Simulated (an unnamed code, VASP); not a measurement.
## Cross-check of MoP2 between VASP and the unnamed code

Aim: how closely do two programs agree when they are given the same cell, functional and k mesh? The cell is taken from a series of runs on this material, whose earlier steps may have relaxed, scaled, displaced or heated it; both programs get it as it stands.

Main program and level: unnamed code; plane waves, with VASP 6.6.1 beside it; PBEsol.

### 1. Starting point

It takes space group Cmc2_1 (No. 36, orthorhombic). The conventional cell has a = 3.126 Å, b = 11.136 Å, c = 4.952 Å, α = 90.00°, β = 90.00°, γ = 90.00°. Nearest to Mo lie 7 P at 2.47 to 2.48 Å. Nearest to P lie 1 P at 2.16 Å and 4 Mo at 2.47 Å. Nearest to P lie 1 P at 2.16 Å and 3 Mo at 2.47 to 2.48 Å. Farther neighbours are not listed.

Coordinates:

```cif
data_structure
_symmetry_space_group_name_H-M 'P 1'
_symmetry_Int_Tables_number 1
_cell_length_a 5.7833
_cell_length_b 5.7833
_cell_length_c 4.9521
_cell_angle_alpha 90.000
_cell_angle_beta 90.000
_cell_angle_gamma 148.635
_cell_volume 86.21
loop_
_atom_site_label
_atom_site_type_symbol
_atom_site_fract_x
_atom_site_fract_y
_atom_site_fract_z
_atom_site_occupancy
Mo1 Mo 0.90685 0.09315 0.49768 1
Mo2 Mo 0.09315 0.90685 0.99768 1
P3 P 0.56993 0.43007 0.37985 1
P4 P 0.43007 0.56993 0.87985 1
P5 P 0.29681 0.70319 0.19748 1
P6 P 0.70319 0.29681 0.69748 1
```

### 2. The unnamed code: relaxation of cell and atoms, PBEsol

The unnamed code runs on its PAW soft_1 files.

The relaxed volume is the usual yardstick between codes: in a stiff, nearly cubic crystal its relative difference is about their pressure difference at one cell divided by the bulk modulus.

Contents of input.yaml:

```yaml
crystal:
  lattice:
    - [1.5632393344, -5.5680135288, 0.0]
    - [1.5632393344, 5.5680135288, 0.0]
    - [0.0, 0.0, 4.9520537028]
  atoms:
    - { symbol: Mo, position: [0.9068484716, 0.0931515284, 0.4976750736] }
    - { symbol: Mo, position: [0.0931515284, 0.9068484716, 0.9976750736] }
    - { symbol: P, position: [0.5699251226, 0.4300748774, 0.37984514] }
    - { symbol: P, position: [0.4300748774, 0.5699251226, 0.87984514] }
    - { symbol: P, position: [0.2968121133, 0.7031878867, 0.1974807963] }
    - { symbol: P, position: [0.7031878867, 0.2968121133, 0.6974807963] }
kpoints:
  mp_grid: { grid: [10, 10, 6] }
hamiltonian:
  xc: pbesol
  pseudopotentials: { kind: paw, paw: { folder: soft_1 }, xc_functional: pbe }
scf:
  occupations: { method: methfessel_paxton, width: 0.2 }
output:
  forces: true
  stress: true
  eigenvalues: true
relax:
  adjacent_minimum: "off"
  f_tol: 0.001
  max_steps: 60
  cell: { stress_tol: 0.01 }
```

The run is started by

```
> dft run input.yaml --threads 8 --pin off --max-ram 20480MiB --backend cpu --events-out ev --progress --plain --runs-dir out
```

Numbers of over 12 decimals in the logs are rounded to 6 here.

The log of the run:

```text
Engine: dft, aarch64-unknown-linux-gnu
Pseudopotentials: kind: paw
Pseudopotential: Mo, paw, valence charge 14, recommended cutoff 420 eV (normal), soft_1/Mo.paw
Pseudopotential: P, paw, valence charge 5, recommended cutoff 420 eV (normal), soft_1/P.paw
Functional definition: PBEsol
  exchange = pbesol_x
  correlation = pbesol_c
Crystal: 6 atoms, lattice volume = 86.207 Å³
Basis set: ecut = 420 eV, 1687 PW (Γ), exchange–correlation on 80×80×72 points (8 copies of the dense FFT grid, shifted against one another)
Bands: 30, of which v1, the nominal top of the filled ones, is band 24 counted from 1 (23 counted from 0)
Symmetry: 4 space group operations
Space group: Cmc21 (ITA 36), of the structure as read, at distance tolerance 4.4e-5 Å
k-points: 124 of 600 (time reversal used)
Non-local potential: Mo, projectors of the file, l = 0: 3, l = 1: 2, l = 2: 2, l = 3: 1
Non-local potential: P, projectors of the file, l = 0: 2, l = 1: 2, l = 2: 1
PAW form: soft (Blöchl's): semilocal exchange-correlation on the pseudo side does not see the compensation charge
PAW frozen core: Mo, regenerated for the run's functional, and the local potential with it (the file was generated under x = pbe(κ = 0.804, μ = 0.219515), c = pbe(β = 0.066725))
PAW frozen core: P, regenerated for the run's functional, and the local potential with it (the file was generated under x = pbe(κ = 0.804, μ = 0.219515), c = pbe(β = 0.066725))
PAW one-centre angular grid: Mo, 590 points (default); XC on 64 Gauss nodes
PAW one-centre angular grid: P, 110 points (default); XC on 64 Gauss nodes
Initial density: superposition of atomic densities (chi_scale 0.1, normalization cell, long waves kept (reshape's long-wave potential 0.00 eV rms))
Initial wavefunctions: pseudopotential atomic-orbital guess
Functional: x = pbesol(κ = 0.804, μ = 0.123457), c = pbesol(β = 0.046)
SCF iter   1: F=—  HF=-12760.732377 eV  |F-HF|=—  |Δ(HF+E_count)|=         —  Δρ=8.26e-2  dr2=7.53e0  ethr=3.10e-3  ⟨swp⟩=6.4  Hψ=17867  notcnv=0
preconditioner: auto → Kerker (q_TF=auto, 2.475 Å⁻¹)  [metal: Δε(μ)=0.011 eV  Ē_g=8.074 eV  σ=0.200 eV  W_gap=0.05  n_scr=22 (ndim 8)  ℏωp=22.6 eV  f_vac=0.000  D(μ)=1.49/eV (n_scr^D=8)]
SCF iter   2: F=—  HF=-12759.349614 eV  |F-HF|=—  |Δ(HF+E_count)|=    1.38e0  S|Δr|=    0.00e0  Δρ=4.25e-2  dr2=1.66e0  ethr=3.10e-3  ⟨swp⟩=3.0  Hψ=8015  notcnv=0  defer=111
SCF iter   3: F=—  HF=-12758.966696 eV  |F-HF|=—  |Δ(HF+E_count)|=   3.83e-1  S|Δr|=    0.00e0  Δρ=7.30e-3  dr2=4.65e-2  ethr=3.10e-3  ⟨swp⟩=2.2  Hψ=5726  notcnv=0  defer=111
SCF iter   4: F=—  HF=-12758.959353 eV  |F-HF|=—  |Δ(HF+E_count)|=   7.34e-3  S|Δr|=    0.00e0  Δρ=1.83e-3  dr2=3.86e-3  ethr=9.69e-5  ⟨swp⟩=2.1  Hψ=7018  notcnv=0  defer=110
SCF iter   5: F=—  HF=-12758.958686 eV  |F-HF|=—  |Δ(HF+E_count)|=   6.66e-4  S|Δr|=    0.00e0  Δρ=6.96e-4  dr2=7.91e-4  ethr=8.04e-6  ⟨swp⟩=2.0  Hψ=6222  notcnv=0  defer=110
SCF iter   6: F=—  HF=-12758.958562 eV  |F-HF|=—  |Δ(HF+E_count)|=   1.24e-4  S|Δr|=    0.00e0  Δρ=1.09e-4  dr2=1.95e-5  ethr=1.65e-6  ⟨swp⟩=2.0  Hψ=4548  notcnv=0  defer=110
SCF iter   7: F=—  HF=-12758.958566 eV  |F-HF|=—  |Δ(HF+E_count)|=   4.07e-6  S|Δr|=    0.00e0  Δρ=1.12e-5  dr2=1.54e-7  ethr=4.05e-8  ⟨swp⟩=2.0  Hψ=4889  notcnv=0  defer=110
SCF iter   8: F=-12758.958566 eV  HF=-12758.958566 eV  |F-HF|=4.42e-9  |Δ(HF+E_count)|=   2.96e-8  S|Δr|=    0.00e0  Δρ=2.86e-6  dr2=8.12e-9  ethr=2.08e-10  ⟨swp⟩=10.0  Hψ=17697  notcnv=0
SCF 1 converged in 8 iterations: F = -12758.958566 eV  dr2 = 8.12e-9
  greatest PAW one-centre occupation: 0.999 electrons in one spin orbital (limit 2), on the Mo atom at site 1 (counted from 0), in its partial waves of l = 0
relax step   1: F+E_penalty+E_count = -12758.95856619 eV  Δ(F+E_penalty+E_count) = +0.000e0 eV  max|allowed force component| = 3.748e-2 eV/Å  Δτ_max = 0.0000 Å  P = -0.016 GPa  Ω = 86.207 Å³  (8 SCF iters, dr2 threshold 1.00e-7 eV, accepted)
[...]
relax step   3: F+E_penalty+E_count = -12758.95873641 eV  Δ(F+E_penalty+E_count) = -1.702e-4 eV  max|allowed force component| = 5.203e-3 eV/Å  Δτ_max = 0.0019 Å  P = +0.010 GPa  Ω = 86.180 Å³  energy of the carried Pulay correction = +3.054e-6 eV  (7 SCF iters, accepted)
[...]
relax step   4: F+E_penalty+E_count = -12758.95873873 eV  Δ(F+E_penalty+E_count) = -2.319e-6 eV  max|allowed force component| = 2.631e-3 eV/Å  Δτ_max = 0.0002 Å  P = +0.006 GPa  Ω = 86.180 Å³  energy of the carried Pulay correction = +3.060e-6 eV  (3 SCF iters, dr2 threshold 1.69e-9 eV, accepted)
[...]
relax step   5: F+E_penalty+E_count = -12758.95873920 eV  Δ(F+E_penalty+E_count) = -4.743e-7 eV  max|allowed force component| = 2.098e-4 eV/Å  Δτ_max = 0.0001 Å  P = +0.001 GPa  Ω = 86.182 Å³  energy of the carried Pulay correction = +2.913e-6 eV  (3 SCF iters, dr2 threshold 4.33e-10 eV, accepted)
[...]
relax step   6: F+E_penalty+E_count = -12758.95873514 eV  Δ(F+E_penalty+E_count) = +4.064e-6 eV  max|allowed force component| = 2.152e-4 eV/Å  Δτ_max = 0.0000 Å  P = +0.001 GPa  Ω = 86.182 Å³  stress off target by 2.77e-3 GPa  SCF on the basis re-selected at this cell (its energy is not comparable with the rows above)  (5 SCF iters)
basis re-selected at this cell: Δ(F+E_penalty+E_count) = +4.064e-6 eV, ΔP = -0.000 GPa vs the last step (what re-selecting the basis moved, of the pressure what is left beyond the Pulay correction that the steps carried, after the strain that the cell walked since its last selection, with what the two solves' SCF thresholds leave and, on support functions, any second-order correction that the steps lacked; it is no m [...]
SCF converged after 5 iterations
Stability not checked: this state was not tested for a lower state beside it, because cold or Methfessel-Paxton smearing, or corrected tetrahedra, fill the levels in a way that the test cannot read (fill_not_monotonic; see scf.lower_state_search)
Free energy (F): -12758.958735 eV
Harris-Foulkes:  -12758.958735 eV  (|F-HF|=0.00e0)
Internal energy: -12758.956706 eV  (E = F + TS)
E sigma→0 (E₀):  -12758.958228 eV
Entropy (-TS):   -0.002029 eV (-0.338 meV/atom)
Fermi energy:    14.896428 eV
--- Per-component energies (eV) ---
  E_band       = -122.486899
  E_kinetic    = 1133.593654
  E_local      = -2452.195920  (includes V_loc(G=0)·N_el)
  E_nonlocal   = 429.546126
  E_hartree    = 905.710165
  E_xc         = -646.020998
  E_vxc        = -691.978850  (∫ρ·V_xc dr)
  E_paw        = -8481.889899  (= ΣΔE_a)
  E_vpaw       = -352.872369  (= ΣTr[D̂ρ^β])
  E_aug_tail   = 0.000092  (compensation charges beyond the density's cutoff)
  E_ewald      = -3648.302912
  E_core_change = 0.602984  (= ΣΔE_core)
  E_smearing   = -0.002029  (= −TS)
  E_closure    = 0.000000  (closes the sum)
  Σ components = -12758.958735   (vs F -12758.958735, Δ=0.00e0)
--- Forces (eV/Å), atoms counted from 1 ---
  atom   1  Mo     0.00000000    -0.00000009    -0.00012261
  atom   2  Mo     0.00000000     0.00000009    -0.00012261
  atom   3  P      0.00000000    -0.00012733     0.00021527
  atom   4  P     -0.00000000     0.00012733     0.00021527
  atom   5  P     -0.00000000     0.00015460    -0.00009252
  atom   6  P     -0.00000000    -0.00015460    -0.00009252
  max |Σ_I F_I| component: 2.60e-7 eV/Å
--- Stress (GPa, compression-positive) ---
        0.002770       0.000000      -0.000000
        0.000000       0.000152       0.000000
       -0.000000       0.000000       0.000085
  P = ⅓ Tr σ = 0.0010 GPa (0.010 kbar)
--- Band table (eV; the first three rows and the last of 124) ---
  k-point 0: bands = [... 20 lower, 12.9286, 13.4966, 13.7119, 14.0824, 15.2976, 15.9879, 16.3092, 16.7977, ... 2 higher]
  k-point 1: bands = [... 20 lower, 13.4540, 13.5738, 13.6764, 14.3482, 15.4354, 16.0476, 16.4881, 17.0954, ... 2 higher]
  k-point 2: bands = [... 20 lower, 13.7371, 13.7620, 14.1551, 14.6817, 15.7270, 16.0586, 16.9039, 17.2761, ... 2 higher]
  k-point 123: bands = [... 20 lower, 13.3189, 13.3189, 13.8532, 13.8532, 16.1038, 16.1038, 17.5631, 17.5631, ... 2 higher]
--- Relaxed structure (5 steps of the walk, 4 accepted, 1 SCFs on fresh bases) ---
  F+E_penalty+E_count = -12758.95873514 eV   max|allowed force component| = 2.152e-4 eV/Å   (the final SCF, on the basis selected at the relaxed cell)
  cell:  # Å, volume = 86.1815 Å³
    - [1.561856, -5.572234, 0]
    - [1.561856, 5.572234, 0]
    - [-1.3571907338773834e-19, 0, 4.951239]
  atoms:
    - { symbol: Mo, position: [0.906673, 0.093327, 0.497690] }
    - { symbol: Mo, position: [0.093327, 0.906673, 0.997690] }
    - { symbol: P, position: [0.569916, 0.430084, 0.379894] }
    - { symbol: P, position: [0.430084, 0.569916, 0.879894] }
    - { symbol: P, position: [0.296743, 0.703257, 0.197417] }
    - { symbol: P, position: [0.703257, 0.296743, 0.697417] }
```

Wall time 26 s (8 threads of Arm Neoverse V1, shared host); peak memory 0.65 GiB.

(Continued in part 2 of 2.)

[Lines on the potential files, build, host, timing and source positions are cut from VASP's logs without a mark.]

[Logs are printed without paths, hosts, clocks, repeated set-up lines and the standing remarks that a program may print on its own settings, such as how far it seeks lower states.]

[Hosts, paths, dates, database ids (printed as entryN), source tags and the programs' standing remarks are cut or masked in the printed files.]

[VASP runs that did not converge can be left out without a line of their own.]
